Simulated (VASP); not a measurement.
# CdSe under strain, part 2 of 4

How do the gap and the pressure of CdSe answer to a change of volume or shape? All runs use LDA. Left out of this account: 1 further run (self-consistent run: a reference on another mesh). The start is a computed cell from the Materials Project.

VASP 6.6.1; LDA; plane waves and PAW (Cd, Se).

Still holding for the runs below: Spin-orbit coupling is off here; it would split degenerate levels, and it lifts a valence top of Se p states by about 0.1 eV.

So far, least gap on mesh and path (eV): step 2 (bands, cell as listed) 0.302; step 3 (cell volume +4.0 %) 0.223.

## 4. Bands, volume times 1.08

The cell is expanded evenly, with fractional positions held.

Input file INCAR:

```
SYSTEM = CdSe
PREC = Accurate
ENCUT = 400
EDIFF = 1E-06
NELM = 100
ISMEAR = -1
SIGMA = 0.05
LREAL = .FALSE.
ALGO = Normal
GGA = CA
NBANDS = 21
LORBIT = 11
LWAVE = .FALSE.
LCHARG = .FALSE.
KPAR = 2
```

Input file POSCAR:

```
CdSe
1.0
    0.0000000000      3.1500539396      3.1500539396
    3.1500539396      0.0000000000      3.1500539396
    3.1500539396      3.1500539396      0.0000000000
Cd Se
1 1
Direct
    0.0000000000      0.0000000000      0.0000000000
    0.7500000000      0.7500000000      0.7500000000
```

Input file KPOINTS:

```
Automatic mesh
0
Gamma
7 7 7
0 0 0
```

Input file KPOINTS_OPT:

```
Line mode
16
Line-mode
Reciprocal
  0.00000000   0.00000000   0.00000000 GAMMA
  0.50000000   0.00000000   0.50000000 X

  0.50000000   0.00000000   0.50000000 X
  0.50000000   0.25000000   0.75000000 W

  0.50000000   0.25000000   0.75000000 W
  0.37500000   0.37500000   0.75000000 K

  0.37500000   0.37500000   0.75000000 K
  0.00000000   0.00000000   0.00000000 GAMMA

  0.00000000   0.00000000   0.00000000 GAMMA
  0.50000000   0.50000000   0.50000000 L

  0.50000000   0.50000000   0.50000000 L
  0.62500000   0.25000000   0.62500000 U

  0.62500000   0.25000000   0.62500000 U
  0.50000000   0.25000000   0.75000000 W

  0.50000000   0.25000000   0.75000000 W
  0.50000000   0.50000000   0.50000000 L

  0.50000000   0.50000000   0.50000000 L
  0.37500000   0.37500000   0.75000000 K

  0.62500000   0.25000000   0.62500000 U
  0.50000000   0.00000000   0.50000000 X
```

The projector-augmented-wave data sets are Cd and Se (LDA family, release 64).

On the command line:

```sh
$ mpirun -np 2 vasp_std
```

Output:

```text
[... set-up lines as in an earlier step ...]
 entering main loop
       N       E                     dE             d eps       ncg     rms          rms(c)
DAV:   1     0.958422926578E+02    0.95842E+02   -0.70619E+03   864   0.611E+02
DAV:   2    -0.275337282744E+01   -0.98596E+02   -0.92551E+02   970   0.187E+02
DAV:   3    -0.697023135739E+01   -0.42169E+01   -0.41927E+01  1000   0.389E+01
DAV:   4    -0.698994089460E+01   -0.19710E-01   -0.19708E-01   930   0.262E+00
DAV:   5    -0.699004549582E+01   -0.10460E-03   -0.10460E-03  1028   0.173E-01    0.500E+00
DAV:   6    -0.663144161988E+01    0.35860E+00   -0.35801E-01  1016   0.639E+00    0.413E+00
DAV:   7    -0.660617178214E+01    0.25270E-01   -0.87307E-02  1005   0.166E+00    0.182E+00
DAV:   8    -0.660199030363E+01    0.41815E-02   -0.86101E-03   925   0.839E-01    0.201E-01
DAV:   9    -0.660168474188E+01    0.30556E-03   -0.86947E-04   995   0.294E-01    0.625E-02
DAV:  10    -0.660167740540E+01    0.73365E-05   -0.87069E-05   960   0.101E-01    0.412E-02
DAV:  11    -0.660168412924E+01   -0.67238E-05   -0.15608E-05   945   0.228E-02    0.179E-02
DAV:  12    -0.660168379466E+01    0.33457E-06   -0.48298E-07   665   0.639E-03
   1 F= -.66016838E+01 E0= -.66013520E+01  d E =-.663578E-03
 Start KPOINTS_OPT (optional k-point list driver)
k-point batch [1-20\160]
       N       E                     dE             ncg
DAV:   1    -0.201097676202E+02   -0.65102E+04      848
DAV:   2    -0.205439502835E+04   -0.20343E+04      955
DAV:   3    -0.213693480027E+04   -0.82540E+02     1023
DAV:   4    -0.213728557553E+04   -0.35078E+00      940
DAV:   5    -0.213728753392E+04   -0.19584E-02     1029
DAV:   6    -0.213728755405E+04   -0.20123E-04      989
DAV:   7    -0.213728755428E+04   -0.23061E-06      819
[...]
k-point batch [141-160\160]
       N       E                     dE             ncg
DAV:   1    -0.169614516116E+03   -0.10625E+05      864
DAV:   2    -0.213579190487E+04   -0.19662E+04      962
DAV:   3    -0.221515497965E+04   -0.79363E+02     1013
DAV:   4    -0.221552072969E+04   -0.36575E+00      955
DAV:   5    -0.221552285301E+04   -0.21233E-02      985
DAV:   6    -0.221552287602E+04   -0.23011E-04      955
DAV:   7    -0.221552287630E+04   -0.27709E-06      828
```

It took 77 s on 2 MPI ranks of AMD EPYC 7R43, shared host; peak memory 0.26 GiB; 2.5 min of CPU time.

OUTCAR, selected parts (step 4):

```text
  LATTYP: Found a face centered cubic cell.
 ALAT       =     6.3001078792

The static configuration has the point symmetry T_d .

 Found     20 irreducible k-points:

   ENCUT  =  400.0 eV  29.40 Ry    5.42 a.u.   7.26  7.26  7.26*2*pi/ulx,y,z

   NELECT =      18.0000    total number of electrons

 E-fermi :   0.1297

 k-point     1 :       0.0000    0.0000    0.0000
  band No.  band energies     occupation
    ...
      6      -7.3533      2.00000
      7       0.0087      1.83680
      8       0.0087      1.83680
      9       0.0087      1.83680
     10       0.1572      0.73246
     11       5.7780      0.00000
     12       5.7780      0.00000
     13       5.7780      0.00000
     14       9.0666      0.00000
     15      10.8426      0.00000
    ...

 k-point     2 :       0.1429    0.0000    0.0000
  band No.  band energies     occupation
    ...
      5      -7.3539      2.00000
      6      -7.3539      2.00000
      7      -1.4085      2.00000
      8      -0.1237      1.98749
      9      -0.1237      1.98749
     10       1.3660      0.00000
     11       5.4834      0.00000
     12       6.0003      0.00000
     13       6.0003      0.00000
     14       9.9163      0.00000
    ...

  Total       -2.3354199     -2.3354199     -2.3354199     -0.0000000     -0.0000000      0.0000000
  in kB      -59.8537824    -59.8537824    -59.8537824     -0.0000000     -0.0000000      0.0000000
  external PRESSURE =     -59.8537824 kB  Pullay stress =       0.0000000 kB

  energy-cutoff  :      400.00
  volume of cell :       62.51
      direct lattice vectors                 reciprocal lattice vectors
     0.000000000  3.150053940  3.150053940    -0.158727441  0.158727441  0.158727441
     3.150053940  0.000000000  3.150053940     0.158727441 -0.158727441  0.158727441
     3.150053940  3.150053940  0.000000000     0.158727441  0.158727441 -0.158727441

 POSITION                                       TOTAL-FORCE (eV/Angst)
 -----------------------------------------------------------------------------------
      0.00000      0.00000      0.00000         0.000000      0.000000      0.000000
      4.72508      4.72508      4.72508        -0.000000     -0.000000     -0.000000
 -----------------------------------------------------------------------------------
    total drift:                                0.000000      0.000000      0.000000

  FREE ENERGIE OF THE ION-ELECTRON SYSTEM (eV)
  ---------------------------------------------------
  free  energy   TOTEN  =        -6.6016837947 eV

  energy  without entropy=       -6.6010202165  energy(sigma->0) =       -6.60135201

 total charge
# of ion       s       p       d       tot
------------------------------------------
    1        0.446   0.264   9.538  10.247
    2        1.455   2.322   0.016   3.794
--------------------------------------------------
tot          1.901   2.586   9.554  14.041

[... 4 parts as in an earlier step ...]

[... 6 further parts left out ...]
```

Numbers from this step:

```yaml
free_energy_toten: -6.602 eV
energy_at_zero_smearing: -6.601 eV
fermi_energy: 0.1297 eV
pressure: -5.985 GPa
least_gap_on_mesh_and_path: 0.1484 eV
least_direct_gap_on_mesh_and_path: 0.1485 eV
```

Electronic bands along the path, in eV, zero at the valence-band top; v1 is the highest filled band, c1 the lowest empty one:

```
          point     v4     v3     v2     v1    c1    c2    c3    c4
              Γ  -7.36   0.00   0.00   0.00  0.15  5.77  5.77  5.77
0.53 of the way  -7.34  -2.60  -0.94  -0.94  2.98  3.98  7.42  7.42
              X  -7.09  -3.71  -1.55  -1.55  3.11  3.47  8.41  9.40
0.53 of the way  -7.04  -3.66  -1.75  -1.72  3.86  3.97  7.69  7.89
              W  -7.01  -3.61  -1.91  -1.85  4.46  5.04  6.06  7.39
0.47 of the way  -7.02  -3.62  -2.07  -1.54  4.02  4.82  6.72  7.67
              K  -7.03  -3.63  -2.14  -1.27  3.50  4.78  7.75  8.10
0.53 of the way  -7.34  -2.61  -1.06  -0.31  2.56  5.31  6.22  6.35
              Γ  -7.36   0.00   0.00   0.00  0.15  5.77  5.77  5.77
0.47 of the way  -7.36  -2.33  -0.30  -0.30  1.85  5.54  6.21  6.21
              L  -7.14  -3.90  -0.62  -0.62  2.05  6.26  6.26  6.86
0.47 of the way  -7.10  -3.76  -1.49  -0.85  3.04  5.47  6.86  6.89
              U  -7.03  -3.63  -2.14  -1.27  3.50  4.78  7.75  8.10
0.47 of the way  -7.02  -3.62  -2.08  -1.49  3.91  4.81  6.86  7.73
              W  -7.01  -3.61  -1.91  -1.85  4.46  5.04  6.06  7.39
0.47 of the way  -7.07  -3.69  -1.78  -1.07  3.53  5.28  6.36  7.70
              L  -7.14  -3.90  -0.62  -0.62  2.05  6.26  6.26  6.86
0.47 of the way  -7.10  -3.76  -1.49  -0.85  3.04  5.47  6.86  6.89
              K  -7.03  -3.63  -2.14  -1.27  3.50  4.78  7.75  8.10
      jump to U  -7.03  -3.63  -2.14  -1.27  3.50  4.78  7.75  8.10
0.47 of the way  -7.06  -3.68  -1.82  -1.47  3.33  3.88  8.15  8.81
              X  -7.09  -3.71  -1.55  -1.55  3.11  3.47  8.41  9.40
```

Of the projections kept (Cd, Se), the largest for each band there; the rest of the weight can lie on other orbitals:

```
point       v4       v3       v2       v1       c1       c2       c3       c4
    Γ  Cd 1.00  Se 0.84  Se 0.84  Se 0.84  Cd 0.63  Cd 0.76  Cd 0.76  Cd 0.76
    X  Cd 0.95  Cd 0.51  Se 0.82  Se 0.82  Cd 0.68  Cd 0.61  Se 0.84  Cd 0.50
    W  Cd 0.95  Cd 0.50  Se 0.78  Se 0.82  Se 0.54  Se 0.68  Cd 0.69  Se 0.58
    K  Cd 0.95  Se 0.51  Se 0.79  Se 0.82  Cd 0.62  Se 0.60  Se 0.73  Cd 0.62
    Γ  Cd 1.00  Se 0.84  Se 0.84  Se 0.84  Cd 0.63  Cd 0.76  Cd 0.76  Cd 0.76
    L  Cd 0.96  Se 0.58  Se 0.83  Se 0.83  Cd 0.66  Cd 0.67  Cd 0.67  Se 0.81
```

The gap is 0.15 eV, direct at Γ. That is -0.15 eV from the cell as listed. The pressure is -5.99 GPa.

## 5. Bands, sheared, principal strains -2.2, -0.3, +2.6 %

The cell is sheared at fixed volume, which lowers its symmetry.

INCAR is that of step 4.

Input file POSCAR:

```
CdSe
1.0
   -0.0248680000      2.9997720000      3.0354350000
    3.1085140000     -0.0937190000      3.1042860000
    3.0377420000      2.9978500000     -0.0229470000
Cd Se
1 1
Direct
    0.0000000000      0.0000000000      0.0000000000
    0.7500000000      0.7500000000      0.7500000000
```

KPOINTS is that of step 4.

Input file KPOINTS_OPT:

```
Line mode
16
Line-mode
Reciprocal
  0.00000000  -0.50000000   0.00000000 X
  0.00000000   0.00000000   0.00000000 GAMMA

  0.00000000   0.00000000   0.00000000 GAMMA
 -0.50000000   0.00000000   0.00000000 Y

 -0.50000000  -0.50000000   0.00000000 L
  0.00000000   0.00000000   0.00000000 GAMMA

  0.00000000   0.00000000   0.00000000 GAMMA
  0.00000000   0.00000000  -0.50000000 Z

  0.00000000  -0.50000000  -0.50000000 N
  0.00000000   0.00000000   0.00000000 GAMMA

  0.00000000   0.00000000   0.00000000 GAMMA
 -0.50000000   0.00000000  -0.50000000 M

 -0.50000000  -0.50000000  -0.50000000 R
  0.00000000   0.00000000   0.00000000 GAMMA
```

On the command line:

```sh
$ mpirun -np 2 vasp_std
```

Output:

```text
[... set-up lines as in an earlier step ...]
 entering main loop
       N       E                     dE             d eps       ncg     rms          rms(c)
DAV:   1     0.954948249422E+02    0.95495E+02   -0.73537E+03  7616   0.618E+02
DAV:   2    -0.305668334407E+01   -0.98552E+02   -0.92456E+02  8238   0.188E+02
DAV:   3    -0.707469168670E+01   -0.40180E+01   -0.39972E+01  8658   0.387E+01
DAV:   4    -0.709191760281E+01   -0.17226E-01   -0.17225E-01  8022   0.253E+00
DAV:   5    -0.709200672601E+01   -0.89123E-04   -0.89123E-04  8775   0.165E-01    0.591E+00
DAV:   6    -0.674376319941E+01    0.34824E+00   -0.34054E-01  8927   0.675E+00    0.473E+00
DAV:   7    -0.671692885083E+01    0.26834E-01   -0.98975E-02  8629   0.178E+00    0.200E+00
DAV:   8    -0.671346029181E+01    0.34686E-02   -0.10288E-02  8024   0.960E-01    0.218E-01
DAV:   9    -0.671315822550E+01    0.30207E-03   -0.98203E-04  8484   0.339E-01    0.516E-02
DAV:  10    -0.671314833392E+01    0.98916E-05   -0.89845E-05  8364   0.106E-01    0.391E-02
DAV:  11    -0.671315390086E+01   -0.55669E-05   -0.16913E-05  8328   0.262E-02    0.163E-02
DAV:  12    -0.671315360002E+01    0.30085E-06   -0.58314E-07  5527   0.855E-03
   1 F= -.67131536E+01 E0= -.67130382E+01  d E =-.230776E-03
 Start KPOINTS_OPT (optional k-point list driver)
k-point batch [1-112\112]
       N       E                     dE             ncg
DAV:   1     0.309711271873E+04   -0.25818E+05     4880
DAV:   2    -0.818168780312E+04   -0.11279E+05     5498
DAV:   3    -0.865022335998E+04   -0.46854E+03     5613
DAV:   4    -0.865207753345E+04   -0.18542E+01     5393
DAV:   5    -0.865208678412E+04   -0.92507E-02     5651
DAV:   6    -0.865208687257E+04   -0.88447E-04     5442
DAV:   7    -0.865208687354E+04   -0.96856E-06     4126
```

Elapsed: 2.6 min, on 2 MPI ranks; peak memory 0.55 GiB.

From OUTCAR (step 5):

```text
   k-points           NKPTS =    172   k-points in BZ     NKDIM =    172   number of bands    NBANDS=     21

   ENCUT  =  400.0 eV  29.40 Ry    5.42 a.u.   6.96  7.17  6.96*2*pi/ulx,y,z

   NELECT =      18.0000    total number of electrons

 E-fermi :   0.7934

 k-point     1 :       0.0000    0.0000    0.0000
  band No.  band energies     occupation
    ...
      5      -6.9252      2.00000
      6      -6.9212      2.00000
      7       0.4784      1.99633
      8       0.5944      1.96333
      9       0.6498      1.89293
     10       0.9059      0.19064
     11       6.0880      0.00000
     12       6.4685      0.00000
     13       6.6072      0.00000
     14       9.9686      0.00000
    ...

  Total       -1.1701116     -1.0690043     -1.1597005      0.4318328      0.4137836     -0.1751610
  in kB      -32.3875197    -29.5889688    -32.0993511     11.9526990     11.4531161     -4.8482801
  external PRESSURE =     -31.3586132 kB  Pullay stress =       0.0000000 kB

 POSITION                                       TOTAL-FORCE (eV/Angst)
 -----------------------------------------------------------------------------------
      0.00000      0.00000      0.00000         0.131094     -0.041528      0.137425
      4.59104      4.42793      4.58758        -0.131094      0.041528     -0.137425
 -----------------------------------------------------------------------------------
    total drift:                               -0.000128     -0.000212     -0.000153

  FREE ENERGIE OF THE ION-ELECTRON SYSTEM (eV)
  ---------------------------------------------------
  free  energy   TOTEN  =        -6.7131536000 eV

  energy  without entropy=       -6.7129228238  energy(sigma->0) =       -6.71303821

[... 15 further parts left out ...]
```

The path and its labels are those of the sheared lattice, so a letter need not mean the same point as in the unstrained cell.

This step gave:

```yaml
irreducible_k_points: 172
symmetry_operations: 1
free_energy_toten: -6.713 eV
energy_at_zero_smearing: -6.713 eV
fermi_energy: 0.7934 eV
pressure: -3.136 GPa
least_gap_on_mesh_and_path: 0.2559 eV
least_direct_gap_on_mesh_and_path: 0.256 eV
```

The electronic bands at the labelled points (eV, zero at the valence-band top; v1 is the highest filled band, c1 the lowest empty one):

```
          point     v4     v3     v2     v1    c1    c2    c3    c4
              X  -7.33  -4.36  -0.70  -0.64  2.23  6.30  6.48  6.88
0.47 of the way  -7.57  -2.96  -0.43  -0.37  2.10  5.63  6.29  6.45
              Γ  -7.57  -0.17  -0.06   0.00  0.26  5.44  5.82  5.96
0.47 of the way  -7.57  -2.55  -0.48  -0.38  1.92  5.61  6.02  6.40
              Y  -7.30  -4.39  -0.84  -0.77  2.06  6.05  6.39  7.07
      jump to L  -7.25  -4.12  -1.95  -1.73  2.89  3.59  8.59  9.71
0.47 of the way  -7.54  -2.83  -1.24  -1.05  3.08  3.93  7.39  7.57
              Γ  -7.57  -0.17  -0.06   0.00  0.26  5.44  5.82  5.96
0.47 of the way  -7.57  -2.55  -0.48  -0.38  1.92  5.61  6.01  6.40
              Z  -7.30  -4.39  -0.85  -0.77  2.06  6.04  6.39  7.08
      jump to N  -7.25  -4.13  -1.94  -1.72  2.90  3.59  8.57  9.72
0.47 of the way  -7.54  -2.84  -1.23  -1.05  3.08  3.93  7.39  7.57
              Γ  -7.57  -0.17  -0.06   0.00  0.26  5.44  5.82  5.96
0.47 of the way  -7.55  -2.48  -1.04  -0.96  2.87  4.08  7.13  7.24
              M  -7.23  -4.06  -1.93  -1.84  2.89  3.45  8.65  9.79
      jump to R  -7.29  -4.39  -0.88  -0.84  2.01  6.06  6.23  7.13
0.47 of the way  -7.57  -2.89  -0.55  -0.54  1.99  5.79  6.13  6.32
              Γ  -7.57  -0.17  -0.06   0.00  0.26  5.44  5.82  5.96
```

Of the projections kept (Cd, Se), the largest for each band there; the rest of the weight can lie on other orbitals:

```
point       v4       v3       v2       v1       c1       c2       c3       c4
    X  Cd 0.96  Se 0.58  Se 0.81  Se 0.81  Cd 0.64  Cd 0.66  Cd 0.66  Se 0.82
    Γ  Cd 1.00  Se 0.80  Se 0.82  Se 0.82  Cd 0.56  Cd 0.75  Cd 0.74  Cd 0.75
    Y  Cd 0.96  Se 0.58  Se 0.81  Se 0.81  Cd 0.66  Cd 0.66  Cd 0.65  Se 0.80
    L  Cd 0.94  Cd 0.53  Se 0.81  Se 0.80  Cd 0.67  Cd 0.63  Se 0.81  Se 0.52
    Γ  Cd 1.00  Se 0.80  Se 0.82  Se 0.82  Cd 0.56  Cd 0.75  Cd 0.74  Cd 0.75
    Z  Cd 0.96  Se 0.58  Se 0.81  Se 0.80  Cd 0.66  Cd 0.66  Cd 0.65  Se 0.80
```

Force by atom:

```
atom  x (eV/Å)  y (eV/Å)  z (eV/Å)   size
 Cd1     0.131    -0.042     0.137  0.194
 Se2    -0.131     0.042    -0.137  0.194
```

The gap is 0.26 eV, direct at Γ. That is -0.05 eV from the cell as listed. The pressure is -3.14 GPa, and the symmetry operations fall from 24 to 1.

[end of part 2 of 4]

[Lines on the potential files, build, host, timing and source positions are cut from VASP's logs without a mark.]

[Logs are printed without paths, hosts, clocks, repeated set-up lines and the standing remarks that a program may print on its own settings, such as how far it seeks lower states.]

[Hosts, paths, dates, database ids (printed as entryN), source tags and the programs' standing remarks are cut or masked in the printed files.]

[A measured line is paired with the nearest computed mode of its activity, which favours agreement.]

[In band tables of VASP the shares of atoms and orbitals are scaled to a sum of 1 inside the atoms' spheres.]
